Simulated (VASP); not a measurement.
# LaRu2 (Fd-3m) in VASP: a series of runs

The runs below take LaRu2 through single point, relaxation of cell and atoms, with PBE, PW91.

All numbers are computed with VASP 6.6.1; they aren't measurements. Logs are shortened: lines on timing, memory, paths and dates and some standing lists are left out, and cuts for length are marked.

**1. The structure**

It takes space group Fd-3m (No. 227, cubic). The conventional cell has a = 7.710 Å, b = 7.710 Å, c = 7.710 Å, α = 90.00°, β = 90.00°, γ = 90.00°. Around La (site symmetry -43m) lie 12 Ru at 3.20 Å and 4 La at 3.34 Å. Ru (site symmetry -3m) is surrounded by 6 Ru at 2.73 Å.

**2. Single point, PBE**

The input, INCAR:

```
SYSTEM = LaRu2
PREC     = Accurate       ! precision mode
ENCUT    = 520            ! plane-wave cutoff, eV
EDIFF    = 1E-6           ! SCF threshold, eV
ISMEAR   = 0              ! smearing method
SIGMA    = 0.012          ! smearing width, eV
LREAL    = .FALSE.        ! projectors in reciprocal space
LASPH    = .TRUE.         ! aspherical terms in the spheres
NELM     = 60             ! most SCF steps
ALGO     = Normal         ! electronic algorithm
ISIF     = 2              ! what is computed and relaxed
LWAVE    = .FALSE.        ! write WAVECAR
LCHARG   = .TRUE.         ! write CHGCAR
GGA      = PE             ! functional
LELF     = .TRUE.         ! ELF
LVHAR    = .TRUE.       
NBANDS   = 48             ! bands
```

The input, KPOINTS:

```
Automatic mesh
0
G
  6 6 6
  0 0 0
```

The input, POSCAR:

```
LaRu2
1.0
    0.0000000000      3.8550000000      3.8550000000
    3.8550000000      0.0000000000      3.8550000000
    3.8550000000      3.8550000000      0.0000000000
La Ru
2 4
Direct
    0.7500000000      0.7500000000      0.7500000000
    0.5000000000      0.5000000000      0.5000000000
    0.1250000000      0.6250000000      0.1250000000
    0.1250000000      0.1250000000      0.6250000000
    0.6250000000      0.1250000000      0.1250000000
    0.1250000000      0.1250000000      0.1250000000
```

Potentials or basis: VASP PAW PBE potentials, release 64 (La, Ru_pv).

Started as:

```console
$ cat potpaw_PBE.64/La/POTCAR potpaw_PBE.64/Ru_pv/POTCAR > POTCAR
$ mpirun -np 1 vasp_std > vasp.out
```

OUTCAR:

```text
SYSTEM = LaRu2
   PREC = Accurate
   ENCUT = 520
   EDIFF = 1E-6
   ISMEAR = 0
   LREAL = .FALSE.
   LASPH = .TRUE.
   NELM = 60
   ISIF = 2
   GGA = PE

 ion  position               nearest neighbor table
   1  0.750  0.750  0.750-   3 3.20   4 3.20   5 3.20   3 3.20   5 3.20   6 3.20   4 3.20   5 3.20
                             6 3.20   3 3.20   4 3.20   6 3.20   2 3.34   2 3.34   2 3.34   2 3.34
   2  0.500  0.500  0.500-   3 3.20   4 3.20   6 3.20   4 3.20   5 3.20   6 3.20   3 3.20   5 3.20
                             6 3.20   3 3.20   4 3.20   5 3.20   1 3.34   1 3.34   1 3.34   1 3.34
   3  0.125  0.625  0.125-   6 2.73   4 2.73   4 2.73   5 2.73   6 2.73   5 2.73   1 3.20   1 3.20
                             2 3.20   1 3.20   2 3.20   2 3.20
   4  0.125  0.125  0.625-   6 2.73   3 2.73   5 2.73   6 2.73   3 2.73   5 2.73   1 3.20   2 3.20
                             2 3.20   1 3.20   2 3.20   1 3.20
   5  0.625  0.125  0.125-   6 2.73   4 2.73   3 2.73   3 2.73   4 2.73   6 2.73   1 3.20   2 3.20
                             1 3.20   2 3.20   1 3.20   2 3.20
   6  0.125  0.125  0.125-   3 2.73   4 2.73   5 2.73   4 2.73   3 2.73   5 2.73   2 3.20   1 3.20
                             2 3.20   1 3.20   2 3.20   1 3.20

  LATTYP: Found a face centered cubic cell.
 ALAT       =     7.7100000000

  Lattice vectors:

 A1 = (   0.0000000000,   3.8550000000,   3.8550000000)
 A2 = (   3.8550000000,   0.0000000000,   3.8550000000)
 A3 = (   3.8550000000,   3.8550000000,   0.0000000000)

Analysis of symmetry for initial positions (statically):
=====================================================================
 Subroutine PRICEL returns:
 Original cell was already a primitive cell.

 Routine SETGRP: Setting up the symmetry group for a
 face centered cubic supercell.

 Subroutine GETGRP returns: Found 48 space group operations
 (whereof 24 operations were pure point group operations)
 out of a pool of 48 trial point group operations.

The static configuration has the point symmetry T_d .
 The point group associated with its full space group is O_h .

Analysis of symmetry for dynamics (positions and initial velocities):
=====================================================================
 Subroutine PRICEL returns:
 Original cell was already a primitive cell.

 Routine SETGRP: Setting up the symmetry group for a
 face centered cubic supercell.

 Subroutine GETGRP returns: Found 48 space group operations
 (whereof 24 operations were pure point group operations)
 out of a pool of 48 trial point group operations.

The dynamic configuration has the point symmetry T_d .
 The point group associated with its full space group is O_h .

 Subroutine INISYM returns: Found 48 space group operations
 (whereof 24 operations are pure point group operations),
 and found     1 'primitive' translations

----------------------------------------------------------------------------------------

                                     Primitive cell

  volume of cell :     114.5785

  direct lattice vectors                    reciprocal lattice vectors
     0.000000000  3.855000000  3.855000000    -0.129701686  0.129701686  0.129701686
     3.855000000  0.000000000  3.855000000     0.129701686 -0.129701686  0.129701686
     3.855000000  3.855000000  0.000000000     0.129701686  0.129701686 -0.129701686

  length of vectors
     5.451793283  5.451793283  5.451793283     0.224649910  0.224649910  0.224649910

  position of ions in fractional coordinates (direct lattice)
     0.750000000  0.750000000  0.750000000
     0.500000000  0.500000000  0.500000000
     0.125000000  0.625000000  0.125000000
     0.125000000  0.125000000  0.625000000
     0.625000000  0.125000000  0.125000000
     0.125000000  0.125000000  0.125000000

  ion indices of the primitive-cell ions
   primitive index   ion index
                 1           1
                 2           2
                 3           3
                 4           4
                 5           5
                 6           6

----------------------------------------------------------------------------------------

 KPOINTS: Automatic mesh

Automatic generation of k-mesh.
 Grid dimensions read from file:
 generate k-points for:    6    6    6

 Generating k-lattice:

  Cartesian coordinates                     Fractional coordinates (reciprocal lattice)
    -0.021616948  0.021616948  0.021616948     0.166666667  0.000000000  0.000000000
     0.021616948 -0.021616948  0.021616948     0.000000000  0.166666667  0.000000000
     0.021616948  0.021616948 -0.021616948     0.000000000  0.000000000  0.166666667

  Length of vectors
     0.037441652  0.037441652  0.037441652

  Shift w.r.t. Gamma in fractional coordinates (k-lattice)
     0.000000000  0.000000000  0.000000000

 Subroutine IBZKPT returns following result:
 ===========================================

 Found     16 irreducible k-points:

 Following reciprocal coordinates:
            Coordinates               Weight
  0.000000  0.000000  0.000000      1.000000
  0.166667  0.000000  0.000000      8.000000
  0.333333  0.000000  0.000000      8.000000
  0.500000  0.000000  0.000000      4.000000
  0.166667  0.166667  0.000000      6.000000
  0.333333  0.166667  0.000000     24.000000
[... 8 lines left out ...]
 -0.333333  0.333333  0.166667     24.000000
 -0.333333  0.500000  0.166667     12.000000
   k-points           NKPTS =     16   k-points in BZ     NKDIM =     16   number of bands    NBANDS=     48
   number of dos      NEDOS =    301   number of ions     NIONS =      6
   total plane-waves  NPLWV =  74088
   dimension x,y,z NGX =    42 NGY =   42 NGZ =   42
   dimension x,y,z NGXF=    84 NGYF=   84 NGZF=   84
   ions per type =               2   4
   NGX,Y,Z   is equivalent  to a cutoff of  12.81, 12.81, 12.81 a.u.
   NGXF,Y,Z  is equivalent  to a cutoff of  25.61, 25.61, 25.61 a.u.
 SYSTEM =  LaRu2
   PREC   = accura    normal or accurate (medium, high low for compatibility)
   ISTART =      0    job   : 0-new  1-cont  2-samecut
   ICHARG =      2    charge: 1-file 2-atom 10-const
   ISPIN  =      1    spin polarized calculation?
   LNONCOLLINEAR =      F non collinear calculations
   LSORBIT =      F    spin-orbit coupling
   LASPH  =      T    aspherical Exc in radial PAW
   ENCUT  =  520.0 eV  38.22 Ry    6.18 a.u.  10.14 10.14 10.14*2*pi/ulx,y,z
   NELM   =     60;   NELMIN=  2; NELMDL= -5     # of ELM steps
   EDIFF  = 0.1E-05   stopping-criterion for ELM
   LREAL  =      F    real-space projection
   EDIFFG = 0.1E-04   stopping-criterion for IOM
   NSW    =      0    number of steps for IOM
   IBRION =     -1    ionic relax: 0-MD 1-quasi-New 2-CG
   NFREE  =      0    steps in history (QN), initial steepest desc. (CG)
   ISIF   =      2    stress and relaxation
   ISYM   =      2    0-nonsym 1-usesym 2-fastsym
   POTIM  = 0.5000    time-step for ionic-motion
   TEBEG  =    0.0;   TEEND  =   0.0 temperature during run
   PSTRESS=    0.0 pullay stress
   NELECT =      78.0000    total number of electrons
   NUPDOWN=      -1.0000    fix difference up-down
   EMIN   =  10.00;   EMAX   =-10.00  energy-range for DOS
   EFERMI =   0.00;   METHOD = LEGACY
   ISMEAR =     0;   SIGMA  =   0.01  broadening in eV -4-tet -1-fermi 0-gaus
   EFERMI_NEDOS =   21; number of points for ismear=-14 and -15
   IALGO  =     38    algorithm
   IMIX   =      4    mixing-type and parameters
     AMIX     =   0.40;   BMIX     =  1.00
     AMIX_MAG =   1.60;   BMIX_MAG =  1.00
  volume/ion in A,a.u.               =      19.10       128.87
  Fermi-wavevector in a.u.,A,eV,Ry     =   1.440142  2.721474 28.218605  2.074009
  Thomas-Fermi vector in A             =   2.558919
   LORBIT       =      0    0 simple, 1 ext, 2 COOP (PROOUT), +10 PAW based schemes
   GGA     = PE    functional components
   LHFCALC =     F    Hartree Fock is set to
   AEXX    =    0.0000 exact exchange contribution
   IVDW    =     0    specifies the selected vdW correction
   LEPSILON=     F    determine dielectric tensor
   LRPA    =     F    only Hartree local field effects (RPA)
 non-spin polarized calculation
 Gauss-broadening in eV      SIGMA  =   0.01
  energy-cutoff  :      520.00
  volume of cell :      114.58
 maximum number of plane-waves:      3119
 NGX is ok and might be reduce to    42
   NGX = 21   NGY = 21   NGZ = 21

 number of electron      78.0000019 magnetization

 Free energy of the ion-electron system (eV)
  ---------------------------------------------------
  ext. energy  EPLUGINS =         0.00000000
  ---------------------------------------------------
  free energy    TOTEN  =       -47.27295187 eV

  energy without entropy =      -47.27101400  energy(sigma->0) =      -47.27198294

 E-fermi :  10.7142     XC(G=0): -12.2427

 val. band max:       10.7099993625   @ k =   0.5000   0.3333   0.0000
 cond. band min:      10.7167367171   @ k =   0.3333   0.1667   0.0000
 fundamental gap:      0.0067373546
 Fermi energy:        10.7141832719

 k-point     1 :       0.0000    0.0000    0.0000
  band No.  band energies     occupation
      1     -32.0347      2.00000
      2     -31.5808      2.00000
      3     -31.5808      2.00000
      4     -31.5808      2.00000
      5     -31.4076      2.00000
      6     -31.4076      2.00000
[... 40 lines left out ...]
     47      13.0607      0.00000
     48      13.6098      0.00000

 k-point     2 :       0.1667    0.0000    0.0000
  band No.  band energies     occupation
      1     -32.0037      2.00000
      2     -31.5771      2.00000
      3     -31.5674      2.00000
      4     -31.5674      2.00000
      5     -31.4000      2.00000
      6     -31.4000      2.00000
[... 40 lines left out ...]
     47      13.1273      0.00000
     48      13.5489      0.00000

 k-point     3 :       0.3333    0.0000    0.0000
  band No.  band energies     occupation
      1     -31.9333      2.00000
      2     -31.5624      2.00000
      3     -31.5404      2.00000
      4     -31.5404      2.00000
      5     -31.3705      2.00000
      6     -31.3705      2.00000
[... 652 lines left out ...]
     47      13.4415      0.00000
     48      13.5328      0.00000

 k-point    16 :      -0.3333    0.5000    0.1667
  band No.  band energies     occupation
      1     -31.7343      2.00000
      2     -31.7343      2.00000
      3     -31.4513      2.00000
      4     -31.4513      2.00000
      5     -31.3662      2.00000
      6     -31.3662      2.00000
[... 40 lines left out ...]
     47      13.5525      0.00000
     48      13.5530      0.00000

------------------------ aborting loop because EDIFF is reached ----------------------------------------

  FORCE on cell =-STRESS in cart. coord.  units (eV):
  Direction    XX          YY          ZZ          XY          YZ          ZX
  --------------------------------------------------------------------------------------
  -------------------------------------------------------------------------------------
  Total        0.0253947      0.0253947      0.0253947      0.0000000     -0.0000000      0.0000000
  in kB        0.3551004      0.3551004      0.3551004      0.0000000     -0.0000000      0.0000000
  external PRESSURE =       0.3551004 kB  Pullay stress =       0.0000000 kB

 VOLUME and BASIS-vectors are now :
 -----------------------------------------------------------------------------
  energy-cutoff  :      520.00
  volume of cell :      114.58
      direct lattice vectors                 reciprocal lattice vectors
     0.000000000  3.855000000  3.855000000    -0.129701686  0.129701686  0.129701686
     3.855000000  0.000000000  3.855000000     0.129701686 -0.129701686  0.129701686
     3.855000000  3.855000000  0.000000000     0.129701686  0.129701686 -0.129701686

 POSITION                                       TOTAL-FORCE (eV/Angst)
 -----------------------------------------------------------------------------------
      5.78250      5.78250      5.78250         0.000000      0.000000      0.000000
      3.85500      3.85500      3.85500        -0.000000     -0.000000     -0.000000
      2.89125      0.96375      2.89125        -0.000000     -0.000000      0.000000
      2.89125      2.89125      0.96375        -0.000000     -0.000000      0.000000
      0.96375      2.89125      2.89125         0.000000     -0.000000      0.000000
      0.96375      0.96375      0.96375        -0.000000     -0.000000      0.000000
 -----------------------------------------------------------------------------------
    total drift:                                0.000000     -0.000000      0.000000

  FREE ENERGIE OF THE ION-ELECTRON SYSTEM (eV)
  ---------------------------------------------------
  free  energy   TOTEN  =       -47.2729518687 eV

  energy  without entropy=      -47.2710140038  energy(sigma->0) =      -47.27198294
```

It took 3.7 min on 1 thread of Intel Xeon Platinum 8488C (Sapphire Rapids), shared host; peak memory 0.29 GiB.

What came out:

| Item | Value |
| --- | --- |
| Free energy | -47.2730 eV |
| Pressure | 0.0 GPa |
| Band gap on the k mesh | none (metal or under the smearing width) |

Levels at points of the mesh, in eV from the Fermi level:
| k point | band 36 | band 37 | band 38 | band 39 | band 40 | band 41 | band 42 | band 43 |
| --- | --- | --- | --- | --- | --- | --- | --- | --- |
| (0.00, 0.00, 0.00) | 0.02 | 0.02 | 0.02 | 0.06 | 0.06 | 1.43 | 1.43 | 1.43 |
| (0.50, 0.00, 0.00) | -1.06 | -0.20 | -0.08 | -0.08 | 0.41 | 0.41 | 1.24 | 1.24 |
| (0.50, 0.50, 0.00) | -1.49 | -0.65 | -0.65 | 0.10 | 0.10 | 0.18 | 0.18 | 1.59 |

(Part 1 of 2 ends here.)
